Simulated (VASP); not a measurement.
# RbLaTa2O7 (P1) in VASP: notebook

Runs on RbLaTa2O7. Level: r2SCAN. Tasks: single point.

Program: VASP 6.6.1. These are calculated values, not measurements. Logs are shortened: lines on timing, memory, paths and dates and some standing lists are left out, and cuts for length are marked.

## 1. The cell of the first run

The typed cell holds 22 atoms: a = 5.585 Å, b = 5.585 Å, c = 11.428 Å, α = 90.00°, β = 90.00°, γ = 90.00°.

## 2. Single point, r2SCAN

POSCAR reads:

```
RbLaTa2O7
1.0
   -3.9494980000     -3.9494980000      0.0000000000
    3.9494980000     -3.9494980000      0.0000000000
    0.0000000000      0.0000000000     11.4276030000
Rb La Ta O
2 2 4 14
Direct
   -0.0112799146      0.4662238087      0.4830759346
    0.4719080754     -0.0359792561      0.5042877321
   -0.0005570328      0.4701610179      0.0051454360
    0.4815168915     -0.0011014058      0.0109734299
    0.4946957816      0.4730221410      0.2029471972
    0.5047603518      0.5151160983      0.7851865347
   -0.0139005008     -0.0298265754      0.2167996211
    0.0170148206      0.0011393853      0.8021804748
    0.5261048366      0.4996710974      0.0063092846
    0.2438157963      0.2560958380      0.1809653346
    0.2324346031      0.7236615894      0.1553606649
    0.3081657466      0.2081783558      0.8277413907
    0.2440310136      0.7386761558      0.8485069004
    0.5551465022      0.4814662522      0.3684937252
    0.5108117538      0.4865808262      0.6450346586
    0.0500569946      0.0262565015      0.0159438510
    0.7675912230      0.7166480398      0.1607598724
    0.7436641315      0.2102292494      0.1712257592
    0.7339793564      0.7816309820      0.8320992600
    0.8051782784      0.2837196018      0.8366583963
   -0.0040764674      0.0303329689      0.3607055653
    0.0792885577     -0.0398151866      0.6517464774
```

INCAR.step1 reads:

```
SYSTEM = RbLaTa2O7
ALGO = Normal
EDIFF = 1E-4
ENCUT = 520
GGA = PE
ISMEAR = -1
LASPH = .TRUE.
LCHARG = .FALSE.
LREAL = Auto
LWAVE = .TRUE.
NBANDS = 101
NELM = 80
PREC = Accurate
SIGMA = 0.05
```

INCAR.step2 reads:

```
SYSTEM = RbLaTa2O7
ALGO = Normal
EDIFF = 1E-6
ENCUT = 520
ISIF = 2
ISMEAR = -1
ISTART = 1
LASPH = .TRUE.
LCHARG = .FALSE.
LMIXTAU = .TRUE.
LREAL = Auto
LWAVE = .FALSE.
METAGGA = R2SCAN
NBANDS = 101
NELM = 80
PREC = Accurate
SIGMA = 0.05
```

KPOINTS reads:

```
k-points
0
G
  2 2 1
  0 0 0
```

Potentials or basis: VASP PAW PBE potentials, release 64 (Rb_sv, La, Ta_pv, O).

On the command line:

```sh
$ cat potpaw_PBE.64/Rb_sv/POTCAR potpaw_PBE.64/La/POTCAR potpaw_PBE.64/Ta_pv/POTCAR potpaw_PBE.64/O/POTCAR > POTCAR
$ cp INCAR.step1 INCAR
$ mpirun -np 1 vasp_std > vasp.out
$ cp INCAR.step2 INCAR
$ mpirun -np 1 vasp_std > vasp.out
```

OUTCAR:

```text
SYSTEM = RbLaTa2O7
   EDIFF = 1E-6
   ENCUT = 520
   ISIF = 2
   ISMEAR = -1
   ISTART = 1
   LASPH = .TRUE.
   LREAL = Auto
   METAGGA = R2SCAN
   NELM = 80
   PREC = Accurate

 ion  position               nearest neighbor table
   1  0.989  0.466  0.483-  14 2.75  21 2.81  15 3.25  22 3.40  14 3.43  21 3.45  15 3.46  22 3.46
                             2 3.88   2 3.90   2 4.02   2 4.03   7 4.12   7 4.15   5 4.23   5 4.27
   2  0.472  0.964  0.504-  22 2.77  15 3.12  14 3.14  21 3.15  14 3.31  15 3.34  21 3.38  22 3.79
                             1 3.88   1 3.90   1 4.02   1 4.03   6 4.08   8 4.25   7 4.26   7 4.36
   3  0.999  0.470  0.005-  20 2.44  16 2.50  11 2.58  17 2.60   9 2.65  13 2.71  10 2.71  18 2.78
                             8 3.50   5 3.57   5 3.61
   4  0.482  0.999  0.011-  16 2.42  12 2.59  18 2.63  11 2.65  13 2.71  10 2.76  19 2.76   9 2.80
                             9 2.81  17 2.82   5 3.44   8 3.52   7 3.64
   5  0.495  0.473  0.203-  10 1.87  14 1.92  18 2.05  11 2.10  17 2.10   9 2.26   4 3.44   3 3.57
                             3 3.61   1 4.23   1 4.27   2 4.40   2 4.47
   6  0.505  0.515  0.785-  15 1.61  19 2.04  13 2.05  12 2.09  20 2.20   9 2.53   2 4.08   1 4.39
                             2 4.45   1 4.51
   7  0.986  0.970  0.217-  21 1.68  18 1.98  17 1.98  11 2.07  10 2.19  16 2.34   4 3.64   1 4.12
                             1 4.15   2 4.26   2 4.36
   8  0.017  0.001  0.802-  22 1.77  13 2.01  20 2.01  12 2.02  19 2.03  16 2.45   3 3.50   4 3.52
                             2 4.25   1 4.48   2 4.57
   9  0.526  0.500  0.006-   5 2.26   6 2.53   3 2.65   4 2.80   4 2.81
  10  0.244  0.256  0.181-   5 1.87   7 2.19   3 2.71   4 2.76
  11  0.232  0.724  0.155-   7 2.07   5 2.10   3 2.58   4 2.65
  12  0.308  0.208  0.828-   8 2.02   6 2.09   4 2.59
  13  0.244  0.739  0.849-   8 2.01   6 2.05   4 2.71   3 2.71
  14  0.555  0.481  0.368-   5 1.92   1 2.75   2 3.14   2 3.31   1 3.43
  15  0.511  0.487  0.645-   6 1.61   2 3.12   1 3.25   2 3.34   1 3.46
  16  0.050  0.026  0.016-   7 2.34   4 2.42   8 2.45   3 2.50
  17  0.768  0.717  0.161-   7 1.98   5 2.10   3 2.60   4 2.82
  18  0.744  0.210  0.171-   7 1.98   5 2.05   4 2.63   3 2.78
  19  0.734  0.782  0.832-   8 2.03   6 2.04   4 2.76
  20  0.805  0.284  0.837-   8 2.01   6 2.20   3 2.44
  21  0.996  0.030  0.361-   7 1.68   1 2.81   2 3.15   2 3.38   1 3.45
  22  0.079  0.960  0.652-   8 1.77   2 2.77   1 3.40   1 3.46   2 3.79

  LATTYP: Found a simple tetragonal cell.
 ALAT       =     5.5854336362
 C/A-ratio  =     2.0459652275

  Lattice vectors:

 A1 = (  -3.9494980000,  -3.9494980000,   0.0000000000)
 A2 = (   3.9494980000,  -3.9494980000,   0.0000000000)
 A3 = (   0.0000000000,   0.0000000000,  11.4276030000)

Analysis of symmetry for initial positions (statically):
=====================================================================
 Subroutine PRICEL returns:
 Original cell was already a primitive cell.

 Routine SETGRP: Setting up the symmetry group for a
 simple tetragonal supercell.

 Subroutine GETGRP returns: Found  1 space group operations
 (whereof  1 operations were pure point group operations)
 out of a pool of 16 trial point group operations.

The static configuration has the point symmetry C_1 .

Analysis of symmetry for dynamics (positions and initial velocities):
=====================================================================
 Subroutine PRICEL returns:
 Original cell was already a primitive cell.

 Routine SETGRP: Setting up the symmetry group for a
 simple tetragonal supercell.

 Subroutine GETGRP returns: Found  1 space group operations
 (whereof  1 operations were pure point group operations)
 out of a pool of 16 trial point group operations.

The dynamic configuration has the point symmetry C_1 .

 Subroutine INISYM returns: Found  1 space group operations
 (whereof  1 operations are pure point group operations),
 and found     1 'primitive' translations

----------------------------------------------------------------------------------------

                                     Primitive cell

  volume of cell :     356.5077

  direct lattice vectors                    reciprocal lattice vectors
    -3.949498000 -3.949498000  0.000000000    -0.126598368 -0.126598368  0.000000000
     3.949498000 -3.949498000  0.000000000     0.126598368 -0.126598368  0.000000000
     0.000000000  0.000000000 11.427603000     0.000000000  0.000000000  0.087507415

  length of vectors
     5.585433636  5.585433636 11.427603000     0.179037129  0.179037129  0.087507415

  position of ions in fractional coordinates (direct lattice)
     0.988720085  0.466223809  0.483075935
     0.471908075  0.964020744  0.504287732
     0.999442967  0.470161018  0.005145436
     0.481516892  0.998898594  0.010973430
     0.494695782  0.473022141  0.202947197
     0.504760352  0.515116098  0.785186535
[... 14 lines left out ...]
     0.995923533  0.030332969  0.360705565
     0.079288558  0.960184813  0.651746477

  ion indices of the primitive-cell ions
   primitive index   ion index
                 1           1
                 2           2
                 3           3
                 4           4
                 5           5
                 6           6
[... 14 lines left out ...]
                21          21
                22          22

----------------------------------------------------------------------------------------

 KPOINTS: k-points

Automatic generation of k-mesh.
 Grid dimensions read from file:
 generate k-points for:    2    2    1

 Generating k-lattice:

  Cartesian coordinates                     Fractional coordinates (reciprocal lattice)
    -0.063299184 -0.063299184  0.000000000     0.500000000  0.000000000  0.000000000
     0.063299184 -0.063299184  0.000000000     0.000000000  0.500000000  0.000000000
     0.000000000  0.000000000  0.087507415     0.000000000  0.000000000  1.000000000

  Length of vectors
     0.089518564  0.089518564  0.087507415

  Shift w.r.t. Gamma in fractional coordinates (k-lattice)
     0.000000000  0.000000000  0.000000000

 Subroutine IBZKPT returns following result:
 ===========================================

 Found      4 irreducible k-points:

 Following reciprocal coordinates:
            Coordinates               Weight
  0.000000  0.000000  0.000000      1.000000
  0.500000  0.000000  0.000000      1.000000
  0.000000  0.500000  0.000000      1.000000
  0.500000  0.500000  0.000000      1.000000
   k-points           NKPTS =      4   k-points in BZ     NKDIM =      4   number of bands    NBANDS=    101
   number of dos      NEDOS =    301   number of ions     NIONS =     22
   total plane-waves  NPLWV = 158760
   dimension x,y,z NGX =    42 NGY =   42 NGZ =   90
   dimension x,y,z NGXF=    84 NGYF=   84 NGZF=  180
   ions per type =               2   2   4  14
   NGX,Y,Z   is equivalent  to a cutoff of  12.50, 12.50, 13.09 a.u.
   NGXF,Y,Z  is equivalent  to a cutoff of  25.00, 25.00, 26.19 a.u.
 SYSTEM =  RbLaTa2O7
   PREC   = accura    normal or accurate (medium, high low for compatibility)
   ISTART =      1    job   : 0-new  1-cont  2-samecut
   ICHARG =      0    charge: 1-file 2-atom 10-const
   ISPIN  =      1    spin polarized calculation?
   LNONCOLLINEAR =      F non collinear calculations
   LSORBIT =      F    spin-orbit coupling
   LASPH  =      T    aspherical Exc in radial PAW
   ENCUT  =  520.0 eV  38.22 Ry    6.18 a.u.  10.39 10.39 21.25*2*pi/ulx,y,z
   NELM   =     80;   NELMIN=  2; NELMDL=  0     # of ELM steps
   EDIFF  = 0.1E-05   stopping-criterion for ELM
   LREAL  =      T    real-space projection
   EDIFFG = 0.1E-04   stopping-criterion for IOM
   NSW    =      0    number of steps for IOM
   IBRION =     -1    ionic relax: 0-MD 1-quasi-New 2-CG
   NFREE  =      0    steps in history (QN), initial steepest desc. (CG)
   ISIF   =      2    stress and relaxation
   ISYM   =      2    0-nonsym 1-usesym 2-fastsym
   POTIM  = 0.5000    time-step for ionic-motion
   TEBEG  =    0.0;   TEEND  =   0.0 temperature during run
   PSTRESS=    0.0 pullay stress
   NELECT =     168.0000    total number of electrons
   NUPDOWN=      -1.0000    fix difference up-down
   EMIN   =  10.00;   EMAX   =-10.00  energy-range for DOS
   EFERMI =   0.00;   METHOD = LEGACY
   ISMEAR =    -1;   SIGMA  =   0.05  broadening in eV -4-tet -1-fermi 0-gaus
   EFERMI_NEDOS =   21; number of points for ismear=-14 and -15
   IALGO  =     38    algorithm
   IMIX   =      4    mixing-type and parameters
     AMIX     =   0.40;   BMIX     =  1.00
     AMIX_MAG =   1.60;   BMIX_MAG =  1.00
  volume/ion in A,a.u.               =      16.20       109.36
  Fermi-wavevector in a.u.,A,eV,Ry     =   1.273958  2.407431 22.081817  1.622968
  Thomas-Fermi vector in A             =   2.406752
   LORBIT       =      0    0 simple, 1 ext, 2 COOP (PROOUT), +10 PAW based schemes
   METAGGA = R2SCAN    functional components
   LHFCALC =     F    Hartree Fock is set to
   AEXX    =    0.0000 exact exchange contribution
   IVDW    =     0    specifies the selected vdW correction
   LEPSILON=     F    determine dielectric tensor
   LRPA    =     F    only Hartree local field effects (RPA)
 non-spin polarized calculation
  energy-cutoff  :      520.00
  volume of cell :      356.51
 maximum number of plane-waves:      9632
 NGX is ok and might be reduce to    42
   NGX = 21   NGY = 21   NGZ = 43

 number of electron     168.0000030 magnetization

 Free energy of the ion-electron system (eV)
  ---------------------------------------------------
  ext. energy  EPLUGINS =         0.00000000
  ---------------------------------------------------
  free energy    TOTEN  =      -432.11033918 eV

  energy without entropy =     -432.11033918  energy(sigma->0) =     -432.11033918

 E-fermi :   3.1544     XC(G=0): -10.2750

 val. band max:        1.9627952749   @ k =   0.0000   0.0000   0.0000
 cond. band min:       4.4924322142   @ k =   0.0000   0.0000   0.0000
 fundamental gap:      2.5296369394
 Fermi energy:         3.1544222198

 k-point     1 :       0.0000    0.0000    0.0000
  band No.  band energies     occupation
      1     -34.3461      2.00000
      2     -33.9476      2.00000
      3     -33.7548      2.00000
      4     -33.6707      2.00000
      5     -33.5437      2.00000
      6     -33.5220      2.00000
[... 88 lines left out ...]
     95       7.0296      0.00000
     96       7.0404      0.00000

 k-point     2 :       0.5000    0.0000    0.0000
  band No.  band energies     occupation
      1     -34.3461      2.00000
      2     -33.9476      2.00000
      3     -33.7464      2.00000
      4     -33.6544      2.00000
      5     -33.5612      2.00000
      6     -33.5309      2.00000
[... 88 lines left out ...]
     95       6.8843      0.00000
     96       6.9002      0.00000

 k-point     3 :       0.0000    0.5000    0.0000
  band No.  band energies     occupation
      1     -34.3461      2.00000
      2     -33.9477      2.00000
      3     -33.7464      2.00000
      4     -33.6543      2.00000
      5     -33.5606      2.00000
      6     -33.5315      2.00000
[... 88 lines left out ...]
     95       6.8810      0.00000
     96       6.9144      0.00000

 k-point     4 :       0.5000    0.5000    0.0000
  band No.  band energies     occupation
      1     -34.3459      2.00000
      2     -33.9474      2.00000
      3     -33.7569      2.00000
      4     -33.6731      2.00000
      5     -33.5462      2.00000
      6     -33.5170      2.00000
[... 88 lines left out ...]
     95       6.9234      0.00000
     96       6.9488      0.00000
 [bands above 96 left out]

------------------------ aborting loop because EDIFF is reached ----------------------------------------

  FORCE on cell =-STRESS in cart. coord.  units (eV):
  Direction    XX          YY          ZZ          XY          YZ          ZX
  --------------------------------------------------------------------------------------
  -------------------------------------------------------------------------------------
  Total      -16.1691521    -11.9140103     13.2625862      0.0737535     -4.2324865      1.6155936
  in kB      -72.6656046    -53.5426197     59.6032396      0.3314547    -19.0211699      7.2606210
  external PRESSURE =     -22.2016615 kB  Pullay stress =       0.0000000 kB

 VOLUME and BASIS-vectors are now :
 -----------------------------------------------------------------------------
  energy-cutoff  :      520.00
  volume of cell :      356.51
      direct lattice vectors                 reciprocal lattice vectors
    -3.949498000 -3.949498000  0.000000000    -0.126598368 -0.126598368  0.000000000
     3.949498000 -3.949498000  0.000000000     0.126598368 -0.126598368  0.000000000
     0.000000000  0.000000000 11.427603000     0.000000000  0.000000000  0.087507415

 POSITION                                       TOTAL-FORCE (eV/Angst)
 -----------------------------------------------------------------------------------
     -2.06360     -5.74630      5.52040        -0.003390     -0.114839      0.202687
      1.94360     -5.67120      5.76280        -0.054198     -0.220414     -0.117066
     -2.09040     -5.80420      0.05880         0.472203     -0.039319      0.118575
      2.04340     -5.84690      0.12540        -0.477805      0.564224     -0.819102
     -0.08560     -3.82200      2.31920        -0.188272     -2.044469      1.277554
      0.04090     -4.02800      8.97280        -0.516270      0.025738     14.192507
[... 14 lines left out ...]
     -3.81360     -4.05320      4.12200        -0.154539     -0.216807      6.092984
      3.47910     -4.10540      7.44790         0.691961      0.447232     -1.257588
 -----------------------------------------------------------------------------------
    total drift:                                0.005075      0.002349      0.011547

  FREE ENERGIE OF THE ION-ELECTRON SYSTEM (eV)
  ---------------------------------------------------
  free  energy   TOTEN  =      -432.1103391767 eV

  energy  without entropy=     -432.1103391767  energy(sigma->0) =     -432.11033918
```

Wall time 9.4 min (1 thread of AMD EPYC 9R45 (Zen 5), shared host); peak memory 0.47 GiB.

Results:

```
Free energy            : -432.1103 eV
Pressure               : -2.2 GPa
Largest force          : 14.202 eV/Å
Band gap on the k mesh : 2.53 eV
```

Forces on the atoms (eV/Å):
```
Rb   -0.003  -0.115   0.203
Rb   -0.054  -0.220  -0.117
La    0.472  -0.039   0.119
La   -0.478   0.564  -0.819
Ta   -0.188  -2.044   1.278
Ta   -0.516   0.026  14.193
Ta   -0.594  -0.101  -8.853
Ta    0.007  -0.072   1.184
O    -0.538   0.829   0.882
O    -0.636   1.460   0.438
O    -0.683  -1.295   2.033
O     0.927  -1.322   0.135
O    -1.182   0.761  -0.421
O     0.982   0.542  -2.859
O    -0.397   0.278 -10.770
O     0.592  -0.002  -1.274
O     0.719   0.020   1.244
O     0.772   0.273   0.038
O    -0.186  -0.020  -0.432
O     0.447   0.249  -1.035
O    -0.155  -0.217   6.093
O     0.692   0.447  -1.258
```

Stress tensor (GPa, compression positive):
```
-7.27  0.03  0.73
 0.03 -5.35 -1.90
 0.73 -1.90  5.96
```

Levels at points of the mesh, in eV from the valence-band top:
```csv
k point,band 80,band 81,band 82,band 83,band 84,band 85,band 86,band 87,band 88,band 89
"(0.00, 0.00, 0.00)",-0.51,-0.42,-0.31,-0.05,0.00,2.53,2.85,4.28,4.56,4.68
"(0.50, 0.00, 0.00)",-0.71,-0.52,-0.49,-0.39,-0.20,3.76,3.81,4.14,4.27,4.30
"(0.00, 0.50, 0.00)",-0.75,-0.63,-0.50,-0.33,-0.23,3.68,3.75,4.11,4.32,4.41
"(0.50, 0.50, 0.00)",-0.80,-0.64,-0.52,-0.25,-0.22,4.03,4.08,4.37,4.47,4.68
```

Caveat: the k points lie up to 0.56 Å⁻¹ apart; the PAW data sets were made with another functional, which shifts forces and pressure a little; spin-orbit coupling is left out, which moves the levels of the heavy elements.

[end of part 1 of 2]
